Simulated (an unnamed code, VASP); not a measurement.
## TaRu: VASP beside the unnamed code

File POSCAR:

```
TaRu
1.0
    1.6541220000     -2.3416130000      0.0000000000
    1.6541220000      2.3416130000      0.0000000000
    0.0000000000      0.0000000000      4.1624230000
Ta Ru
1 1
Direct
    0.5000000000      0.5000000000      0.5000000000
    0.0000000000      0.0000000000      0.0000000000
```

File INCAR.step1:

```
PREC     = Accurate       # precision mode
ENCUT    = 520            # plane-wave cutoff, eV
ISMEAR   = 0              # smearing method
SIGMA    = 0.1            # smearing width, eV
LREAL    = False          # projectors in reciprocal space
LASPH    = True           # aspherical terms in the spheres
NELM     = 100            # most SCF steps
NBANDS   = 20             # bands
GGA      = PE             # functional
ALGO     = Normal         # electronic algorithm
EDIFF    = 1E-4           # SCF threshold, eV
LWAVE    = True           # write WAVECAR
LCHARG   = False          # write CHGCAR
```

Contents of INCAR.step2:

```
PREC     = Accurate       # precision mode
ENCUT    = 520            # plane-wave cutoff, eV
EDIFF    = 1E-7           # SCF threshold, eV
ISMEAR   = 0              # smearing method
SIGMA    = 0.1            # smearing width, eV
LREAL    = False          # projectors in reciprocal space
LASPH    = True           # aspherical terms in the spheres
NELM     = 100            # most SCF steps
ALGO     = Normal         # electronic algorithm
ISIF     = 2              # what is computed and relaxed
LWAVE    = False          # write WAVECAR
LCHARG   = True           # write CHGCAR
METAGGA  = R2SCAN         # meta-GGA
LMIXTAU  = True         
LELF     = True           # ELF
LVHAR    = True         
NBANDS   = 20             # bands
ISTART   = 1
```

File KPOINTS:

```
Automatic mesh
0
Gamma
  6 6 4
```

Input for the unnamed code:

```yaml
crystal:
  lattice:
    - [1.654122, -2.341613, 0.0]
    - [1.654122, 2.341613, 0.0]
    - [0.0, 0.0, 4.162423]
  atoms:
    - { symbol: Ta, position: [0.5, 0.5, 0.5] }
    - { symbol: Ru, position: [0.0, 0.0, 0.0] }
basis:
  ecutwfc: 500
kpoints:
  mp_grid: { grid: [6, 6, 4] }
hamiltonian:
  xc: r2scan
scf:
  occupations: { method: gaussian, width: 0.1 }
output:
  forces: true
  stress: true
  eigenvalues: true
```

The cell comes from a database or a generator and needn't be the stable form of this composition.

Alike in both runs: task single point; functional r2SCAN; k mesh 6 × 6 × 4; occupations gaussian, width 0.1 eV; no spin polarisation.

|  | VASP | unnamed code |
| --- | --- | --- |
| version | VASP 6.6.1 | unnamed code |
| potentials or method | VASP PAW PBE potentials, release 64 (Ta_pv, Ru_pv) | scalar-relativistic, plane waves, PAW |
| plane-wave cutoff (eV) | 520 | 500 |
| valence electrons in the cell | 25 | 29 |

VASP gave:

```
gap on the k mesh at the Fermi level (eV)       : none
pressure (GPa)                                  : -4.0
largest component of the traceless stress (GPa) : 1.32
```

**Question.** What did the unnamed code give for the same quantities?

**Answer.** gap on the k mesh at the Fermi level (eV): none; pressure (GPa): -4.9; largest component of the traceless stress (GPa): 1.48.

A gap of «none» marks a metal or a gap that the smearing closes. With one functional, cell and mesh, what is left measures potentials, basis and numerics. The two sets of potentials don't hold the same shells in valence.

Caveats: the k mesh is coarse (spacing up to 0.39 Å⁻¹), so the values aren't converged; the PAW data sets were made with another functional, which shifts forces and pressure a little (VASP). Spin-orbit coupling is left out, which matters for the levels of Ta.

Time and hardware:

- unnamed code: 4.2 s of wall time on 1 thread of an Intel Xeon Platinum 8259CL (Skylake/Cascade Lake), started by `dft run input.yaml --threads 1 --pin off --max-ram 2560MiB --backend cpu --events-out ev --progress --plain --runs-dir out`.

Each run was timed once on a shared host, so it is rough. A run may also have computed things that aren't shown. The unnamed code was a development build. These times show the scale of the cost.
